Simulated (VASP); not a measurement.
**Nb2SnC: cell size against the level of theory**

Aim: relax Nb2SnC with several functionals and dispersion schemes, and compare the cells. The levels: LDA, PBEsol, r2SCAN, r2SCAN + rVV10, optB88-vdW, AM05 and PBEsol + D3(BJ). The start is a computed cell from the Materials Project.

Calculated with VASP 6.6.1; LDA; plane waves and PAW (Nb_sv, Sn_d, C), in the first sound run; inputs show where later runs differ.

### 1. Set-up

Before any relaxation, the start is as follows. The structure is hexagonal, space group P6_3/mmc (No. 194). Conventional cell: a = 3.283 Å, b = 3.283 Å, c = 13.769 Å, α = 90.00°, β = 90.00°, γ = 120.00°. Nearest to Nb lie 3 C at 2.22 Å and 3 Nb at 2.98 Å and 3 Sn at 2.98 Å. Sn has 6 Nb at 2.98 Å and 6 Sn at 3.28 Å nearest. Nearest to C lie 6 Nb at 2.22 Å. Farther neighbours are not listed.

As a file:

```xyz
8
Lattice="3.2832 0.0000 0.0000 -1.6416 2.8433 0.0000 0.0000 0.0000 13.7686" Properties=species:S:1:pos:R:3 pbc="T T T"
Nb    0.0000    1.8956    1.1471
Nb    0.0000    1.8956    5.7372
Nb    1.6416    0.9478    8.0314
Nb    1.6416    0.9478   12.6215
Sn    0.0000    1.8956   10.3265
Sn    1.6416    0.9478    3.4422
C     0.0000    0.0000    0.0000
C     0.0000    0.0000    6.8843
```

### 2. Relaxation with LDA

Properties are meant for the cell that this level of theory prefers, so cell and atoms are relaxed first (ISIF = 3) until forces and stress are small; EDIFFG sets the threshold. LDA, the lowest rung, knows the local density alone.

Contents of INCAR:

```
SYSTEM = Nb2SnC
PREC = Accurate
ENCUT = 560
EDIFF = 1E-06
NELM = 100
ISMEAR = -1
SIGMA = 0.05
LREAL = .FALSE.
ALGO = Normal
GGA = CA
NBANDS = 54
LASPH = .TRUE.
LORBIT = 11
LWAVE = .FALSE.
LCHARG = .FALSE.
KPAR = 8
IBRION = 2
NSW = 60
ISIF = 3
EDIFFG = -0.01
```

Contents of POSCAR:

```
Nb2SnC
1.0
    3.2832070688      0.0000000000      0.0000000000
   -1.6416035344      2.8433407275      0.0000000000
    0.0000000000      0.0000000000     13.7686115800
Nb Sn C
4 2 2
Direct
    0.3333333300      0.6666666700      0.0833157100
    0.3333333300      0.6666666700      0.4166842900
    0.6666666700      0.3333333300      0.5833157100
    0.6666666700      0.3333333300      0.9166842900
    0.3333333300      0.6666666700      0.7500000000
    0.6666666700      0.3333333300      0.2500000000
    0.0000000000      0.0000000000      0.0000000000
    0.0000000000      0.0000000000      0.5000000000
```

Contents of KPOINTS:

```
Automatic mesh
0
Gamma
9 9 2
0 0 0
```

The projector-augmented-wave data sets are Nb_sv, Sn_d and C (PBE family, release 64).

Launch:

```console
mpirun -np 8 vasp_std
```

What it wrote:

```text
[banner, memory and clock lines left out]
running    8 mpi-ranks, on    1 nodes
 distrk:  each k-point on    1 cores,    8 groups
 distr:  one band on    1 cores,    1 groups

 POSCAR found type information on POSCAR NbSnC
 POSCAR found :  3 types and       8 ions
|                                                                             |
|           W    W    AA    RRRRR   N    N  II  N    N   GGGG   !!!           |
|           W    W   A  A   R    R  NN   N  II  NN   N  G    G  !!!           |
|           W    W  A    A  R    R  N N  N  II  N N  N  G       !!!           |
|           W WW W  AAAAAA  RRRRR   N  N N  II  N  N N  G  GGG   !            |
|           WW  WW  A    A  R   R   N   NN  II  N   NN  G    G                |
|           W    W  A    A  R    R  N    N  II  N    N   GGGG   !!!           |
|                                                                             |
|     For optimal performance we recommend to set                             |
|       NCORE = 2 up to number-of-cores-per-socket                            |
|     NCORE specifies how many cores store one orbital (NPAR=cpu/NCORE).      |
|     This setting can greatly improve the performance of VASP for DFT.       |
|     The default, NCORE=1 might be grossly inefficient on modern             |
|     multi-core architectures or massively parallel machines. Do your        |
|     Unfortunately you need to use the default for GW and RPA                |
|     calculations (for HF NCORE is supported but not extensively tested      |
|     yet).                                                                   |
|                                                                             |

|                                                                             |
|               ----> ADVICE to this user running VASP <----                  |
|                                                                             |
|     You enforced a specific xc type in the INCAR file but a different       |
|     [... a line on the potential file left out ...]
|     I HOPE YOU KNOW WHAT YOU ARE DOING!                                     |
|                                                                             |

 LDA part: xc-table for (Slater(with rela. corr.)+CA(PZ))
 , standard interpolation
 POSCAR, INCAR and KPOINTS ok, starting setup
 FFT: planning ... GRIDC
 FFT: planning ... GRID_SOFT
 FFT: planning ... GRID
 WAVECAR not read
 entering main loop
       N       E                     dE             d eps       ncg     rms          rms(c)
DAV:   1     0.142314181506E+04    0.14231E+04   -0.44843E+04  2702   0.233E+03
DAV:   2     0.158904119435E+03   -0.12642E+04   -0.12319E+04  2608   0.801E+02
DAV:   3    -0.629853805040E+02   -0.22189E+03   -0.21454E+03  3508   0.284E+02
DAV:   4    -0.866513515563E+02   -0.23666E+02   -0.23233E+02  3984   0.838E+01
DAV:   5    -0.883932789401E+02   -0.17419E+01   -0.17308E+01  4720   0.203E+01    0.211E+01
DAV:   6    -0.786181235643E+02    0.97752E+01   -0.62102E+01  3752   0.294E+01    0.611E+00
DAV:   7    -0.786486197056E+02   -0.30496E-01   -0.57887E+00  4176   0.102E+01    0.358E+00
DAV:   8    -0.786032076300E+02    0.45412E-01   -0.88689E-01  4048   0.355E+00    0.152E+00
DAV:   9    -0.785912001202E+02    0.12008E-01   -0.18118E-01  3936   0.177E+00    0.615E-01
DAV:  10    -0.785900800993E+02    0.11200E-02   -0.21091E-02  3816   0.810E-01    0.196E-01
DAV:  11    -0.785901349586E+02   -0.54859E-04   -0.32540E-03  4152   0.287E-01    0.473E-02
DAV:  12    -0.785901476074E+02   -0.12649E-04   -0.17133E-04  3968   0.750E-02    0.235E-02
DAV:  13    -0.785901472814E+02    0.32597E-06   -0.37256E-05  3816   0.385E-02    0.110E-02
DAV:  14    -0.785901473194E+02   -0.38037E-07   -0.47356E-06  2880   0.111E-02
   1 F= -.78590147E+02 E0= -.78573197E+02  d E =-.785901E+02
 curvature:   0.00 expect dE= 0.000E+00 dE for cont linesearch  0.000E+00
 trial: gam= 0.00000 g(F)=  0.775E-01 g(S)=  0.109E+01 ort = 0.000E+00 (trialstep = 0.100E+01)
 search vector abs. value=  0.117E+01
 bond charge predicted
       N       E                     dE             d eps       ncg     rms          rms(c)
DAV:   1    -0.928325299229E+02   -0.14242E+02   -0.48179E+02  2764   0.189E+02    0.305E+01
DAV:   2    -0.805722233490E+02    0.12260E+02   -0.48780E+01  3206   0.661E+01    0.124E+01
DAV:   3    -0.776477361559E+02    0.29245E+01   -0.15037E+01  4120   0.271E+01    0.659E+00
DAV:   4    -0.777422875735E+02   -0.94551E-01   -0.20643E+00  4060   0.777E+00    0.247E+00
DAV:   5    -0.777833676761E+02   -0.41080E-01   -0.65267E-01  4368   0.492E+00    0.237E+00
DAV:   6    -0.778280841932E+02   -0.44717E-01   -0.12248E-01  4520   0.144E+00    0.106E+00
DAV:   7    -0.778342491546E+02   -0.61650E-02   -0.34897E-02  4416   0.740E-01    0.266E-01
DAV:   8    -0.778345230536E+02   -0.27390E-03   -0.34275E-03  4072   0.289E-01    0.794E-02
DAV:   9    -0.778345466592E+02   -0.23606E-04   -0.31771E-04  4384   0.771E-02    0.514E-02
DAV:  10    -0.778345451357E+02    0.15235E-05   -0.16598E-04  3696   0.599E-02    0.209E-02
DAV:  11    -0.778345350165E+02    0.10119E-04   -0.42812E-05  3352   0.308E-02    0.114E-02
DAV:  12    -0.778345355099E+02   -0.49332E-06   -0.37361E-06  2728   0.915E-03
   2 F= -.77834536E+02 E0= -.77824895E+02  d E =0.755612E+00
[... from here on, the cycles between the ionic steps are left out ...]
   3 F= -.78789020E+02 E0= -.78774407E+02  d E =-.198873E+00
   4 F= -.78789262E+02 E0= -.78774729E+02  d E =-.199115E+00
   5 F= -.78789210E+02 E0= -.78774731E+02  d E =-.199062E+00
   6 F= -.78792347E+02 E0= -.78777247E+02  d E =-.313726E-02
   7 F= -.78793019E+02 E0= -.78777412E+02  d E =-.380978E-02
   8 F= -.78792932E+02 E0= -.78777334E+02  d E =0.873538E-04
   9 F= -.78793106E+02 E0= -.78777505E+02  d E =-.871054E-04
  10 F= -.78793106E+02 E0= -.78777504E+02  d E =-.870742E-04
  11 F= -.78793106E+02 E0= -.78777504E+02  d E =-.864785E-04
  12 F= -.78793106E+02 E0= -.78777503E+02  d E =-.871654E-04
 curvature:  -0.01 expect dE=-0.598E-06 dE for cont linesearch -0.161E-06
 ZBRENT: accuracy reached
 trial: gam=-0.05545 g(F)=  0.370E-04 g(S)=  0.106E-04 ort = 0.689E-04 (trialstep = 0.876E+00)
 search vector abs. value=  0.412E-04
 bond charge predicted
       N       E                     dE             d eps       ncg     rms          rms(c)
DAV:   1    -0.787931284036E+02   -0.21014E-04   -0.67647E-03  3312   0.589E-01    0.424E-02
DAV:   2    -0.787931350398E+02   -0.66362E-05   -0.60029E-04  3028   0.171E-01    0.187E-02
DAV:   3    -0.787931283651E+02    0.66746E-05   -0.45270E-05  4106   0.460E-02    0.839E-03
DAV:   4    -0.787931280265E+02    0.33861E-06   -0.52326E-06  2988   0.112E-02
  13 F= -.78793128E+02 E0= -.78777649E+02  d E =-.215572E-04
 trial-energy change:   -0.000022  1 .order   -0.000025   -0.000038   -0.000012
 step:   1.2667(harm=  1.2667)  dis= 0.00083  next Energy=   -78.793134 (dE=-0.278E-04)
 reached required accuracy - stopping structural energy minimisation
```

Run time: 4.9 min. Hardware: 8 MPI ranks of AMD EPYC 7R43, shared host; peak memory 2.9 GiB; 39 min of CPU time.

Lines that name or quote the potential files are left out of all logs, and their timing lines are given in words.

OUTCAR, selected parts (step 2):

```text
ion  position               nearest neighbor table
   1  0.333  0.667  0.083-   7 2.22   7 2.22   7 2.22   4 2.98   4 2.98   4 2.98   6 2.98   6 2.98
                             6 2.98
   2  0.333  0.667  0.417-   8 2.22   8 2.22   8 2.22   3 2.98   3 2.98   3 2.98   6 2.98   6 2.98
                             6 2.98
   3  0.667  0.333  0.583-   8 2.22   8 2.22   8 2.22   2 2.98   2 2.98   2 2.98   5 2.98   5 2.98
                             5 2.98
   4  0.667  0.333  0.917-   7 2.22   7 2.22   7 2.22   1 2.98   1 2.98   1 2.98   5 2.98   5 2.98
                             5 2.98
   5  0.333  0.667  0.750-   3 2.98   4 2.98   3 2.98   4 2.98   3 2.98   4 2.98
   6  0.667  0.333  0.250-   1 2.98   2 2.98   1 2.98   2 2.98   1 2.98   2 2.98
   7  0.000  0.000  0.000-   1 2.22   4 2.22   4 2.22   1 2.22   4 2.22   1 2.22
   8  0.000  0.000  0.500-   2 2.22   3 2.22   3 2.22   2 2.22   3 2.22   2 2.22

  LATTYP: Found a hexagonal cell.
 ALAT       =     3.2832070688
 C/A-ratio  =     4.1936470321

 Subroutine GETGRP returns: Found 24 space group operations
 (whereof 12 operations were pure point group operations)

The static configuration has the point symmetry D_3d.
 The point group associated with its full space group is D_6h.

 Found     24 irreducible k-points:

   k-points           NKPTS =     24   k-points in BZ     NKDIM =     24   number of bands    NBANDS=     54

   dimension x,y,z NGX =    28 NGY =   28 NGZ =  108
   dimension x,y,z NGXF=    56 NGYF=   56 NGZF=  216

   ENCUT  =  560.0 eV  41.16 Ry    6.42 a.u.   6.34  6.34 26.57*2*pi/ulx,y,z

   NELECT =      88.0000    total number of electrons

 k-points in reciprocal lattice and weights: Automatic mesh
   0.00000000  0.00000000  0.00000000       0.006
   0.11111111 -0.00000000  0.00000000       0.037
   0.22222222  0.00000000  0.00000000       0.037
   0.33333333  0.00000000  0.00000000       0.037
   0.44444444  0.00000000  0.00000000       0.037
   0.11111111  0.11111111  0.00000000       0.037
   0.22222222  0.11111111  0.00000000       0.074
   0.33333333  0.11111111  0.00000000       0.074
   0.44444444  0.11111111  0.00000000       0.037
[...]
0.33333333  0.22222222  0.50000000       0.074
   0.33333333  0.33333333  0.50000000       0.012

 average (electrostatic) potential at core
       1 -76.7154       2 -76.7154       3 -76.7154       4 -76.7154       5 -94.8646
       6 -94.8646       7 -43.0122       8 -43.0122

 E-fermi :  11.7011

 k-point     1 :       0.0000    0.0000    0.0000
  band No.  band energies     occupation
    ...
     40      10.8627      2.00000
     41      10.8800      2.00000
     42      10.8800      2.00000
     43      11.0880      1.99999
     44      11.2982      1.99937
     45      12.2894      0.00002
     46      12.2894      0.00002
     47      12.5622      0.00000
     48      12.5622      0.00000
     49      13.8095      0.00000
    ...

 k-point     2 :       0.1111   -0.0000    0.0000
  band No.  band energies     occupation
    ...
     41      10.9727      2.00000
     42      11.0216      2.00000
     43      11.0684      1.99999
     44      11.2989      1.99936
     45      11.6309      1.60585
     46      12.1742      0.00016
     47      12.2407      0.00004
     48      12.5166      0.00000
     49      13.8727      0.00000
     50      13.9375      0.00000
    ...

 k-point     3 :       0.2222    0.0000    0.0000
  band No.  band energies     occupation
    ...
     41      10.3789      2.00000
     42      10.6059      2.00000
     43      11.3204      1.99901
     44      11.5022      1.96328
     45      11.5496      1.90793
     46      12.1708      0.00017
     47      12.4624      0.00000
     48      12.8382      0.00000
     49      13.8167      0.00000
     50      13.8278      0.00000
    ...

  Total       -0.0098597     -0.0098597      0.0180920     -0.0000000     -0.0000000      0.0000000
  in kB       -0.1290663     -0.1290663      0.2368297     -0.0000000     -0.0000000      0.0000000
  external PRESSURE =      -0.0071009 kB  Pullay stress =       0.0000000 kB

  energy-cutoff  :      560.00
  volume of cell :      122.39
      direct lattice vectors                 reciprocal lattice vectors
     3.218308845 -0.000000000  0.000000000     0.310722199  0.179395545  0.000000000
    -1.609154422  2.787137217  0.000000000     0.000000000  0.358791090  0.000000000
    -0.000000000 -0.000000000 13.645008116    -0.000000000 -0.000000000  0.073286875

 POSITION                                       TOTAL-FORCE (eV/Angst)
 -----------------------------------------------------------------------------------
     -0.00000      1.85809      1.13139        -0.000000     -0.000000     -0.004082
     -0.00000      1.85809      5.69111        -0.000000      0.000000      0.004082
      1.60915      0.92905      7.95390         0.000000     -0.000000     -0.004082
      1.60915      0.92905     12.51362         0.000000      0.000000      0.004082
     -0.00000      1.85809     10.23376        -0.000000      0.000000     -0.000000
      1.60915      0.92905      3.41125        -0.000000     -0.000000     -0.000000
      0.00000      0.00000     13.64501        -0.000000     -0.000000     -0.000000
      0.00000      0.00000      6.82250        -0.000000      0.000000     -0.000000
 -----------------------------------------------------------------------------------
    total drift:                               -0.000024      0.000014     -0.000000

  FREE ENERGIE OF THE ION-ELECTRON SYSTEM (eV)
  ---------------------------------------------------
  free  energy   TOTEN  =       -78.7931280265 eV

  energy  without entropy=      -78.7621707797  energy(sigma->0) =      -78.77764940

 reached required accuracy - stopping structural energy minimisation

 total charge
# of ion       s       p       d       tot
------------------------------------------
    1        2.166   6.039   2.542  10.747
    2        2.166   6.039   2.542  10.747
    3        2.166   6.039   2.542  10.747
    4        2.166   6.039   2.542  10.747
    5        1.170   1.300  10.030  12.499
    6        1.170   1.300  10.030  12.499
    7        0.869   1.551   0.000   2.420
    8        0.869   1.551   0.000   2.420
--------------------------------------------------
tot         12.742  29.858  30.227  72.827

[... 3 further parts left out ...]
```

CONTCAR:

```
Nb2SnC
   1.00000000000000
     3.2183088446263866   -0.0000000000000000    0.0000000000000000
    -1.6091544223131933    2.7871372167031123    0.0000000000000000
    -0.0000000000000000   -0.0000000000000000   13.6450081156575411
  Nb              Sn              C
     4     2     2
Direct
     0.3333333300000021    0.6666666699999979    0.0829162103487006
     0.3333333300000021    0.6666666699999979    0.4170837896512994
     0.6666666699999979    0.3333333300000021    0.5829162103487006
     0.6666666699999979    0.3333333300000021    0.9170837896512994
     0.3333333300000021    0.6666666699999979    0.7500000000000000
     0.6666666699999979    0.3333333300000021    0.2500000000000000
     0.0000000000000000    0.0000000000000000    1.0000000000000000
     0.0000000000000000    0.0000000000000000    0.5000000000000000
```

The k-mesh is coarse for a metal. The PAW data sets were made with PBE, though LDA sets exist; this is a small mismatch. The run keeps the 24 symmetry operations of its start, so it cannot find a distortion of lower symmetry.

Relaxation path:

| step | energy less that of the first step (eV) | largest force (eV/Å) | pressure (GPa) | volume (Å³) |
| --- | --- | --- | --- | --- |
| 1 | 0.0000 | 0.6336 | -9.68 | 128.53 |
| 2 | 0.7556 | 2.0498 | 27.16 | 111.31 |
| 3 | -0.1989 | 0.0358 | -0.42 | 122.80 |
| 4 | -0.1991 | 0.0600 | -0.09 | 122.62 |
| 5 | -0.1991 | 0.0758 | 0.12 | 122.51 |
| 6 | -0.2022 | 0.0284 | 0.16 | 122.36 |
| 7 | -0.2029 | 0.0040 | 0.18 | 122.25 |
| 8 | -0.2028 | 0.0287 | -0.32 | 122.56 |
| 9 | -0.2030 | 0.0148 | -0.02 | 122.38 |
| 10 | -0.2030 | 0.0142 | -0.01 | 122.37 |
| 11 | -0.2030 | 0.0136 | 0.01 | 122.37 |
| 12 | -0.2030 | 0.0139 | 0.03 | 122.37 |
| 13 | -0.2030 | 0.0041 | 0.00 | 122.39 |

| conventional cell, symmetrised | before | after | change |
| --- | --- | --- | --- |
| a (Å) | 3.283 | 3.218 | -2.0 % |
| b (Å) | 3.283 | 3.218 | -2.0 % |
| c (Å) | 13.769 | 13.645 | -0.9 % |
| volume (Å³/atom) | 16.07 | 15.30 | -4.8 % |

Final coordinates:

```
Nb Sn C
1.0
     3.21831    0.00000    0.00000
    -1.60915    2.78714    0.00000
     0.00000    0.00000   13.64501
Nb Sn C
4 2 2
Direct
  0.33333 0.66667 0.08292
  0.33333 0.66667 0.41708
  0.66667 0.33333 0.58292
  0.66667 0.33333 0.91708
  0.33333 0.66667 0.75000
  0.66667 0.33333 0.25000
  0.00000 0.00000 0.00000
  0.00000 0.00000 0.50000
```

Numbers from this step:

```yaml
electrons: 88
bands: 54
irreducible_k_points: 24
symmetry_operations: 24
free_energy_toten: -78.7931 eV
energy_at_zero_smearing: -78.7776 eV
fermi_energy: 11.70 eV
pressure: -7.10e-4 GPa
metallic: yes
scf_cycles_over_all_ionic_steps: 90
```

It ends with a largest force of 0.004 eV/Å and a pressure of 0.00 GPa. The conventional cell has a = 3.218 and c = 13.645 Å.

[end of part 1 of 3]

[Lines on the potential files, build, host, timing and source positions are cut from VASP's logs without a mark.]

[Logs are printed without paths, hosts, clocks, repeated set-up lines and the standing remarks that a program may print on its own settings, such as how far it seeks lower states.]

[Hosts, paths, dates, database ids (printed as entryN), source tags and the programs' standing remarks are cut or masked in the printed files.]

[A measured line is paired with the nearest computed mode of its activity, which favours agreement.]

[In band tables of VASP the shares of atoms and orbitals are scaled to a sum of 1 inside the atoms' spheres.]
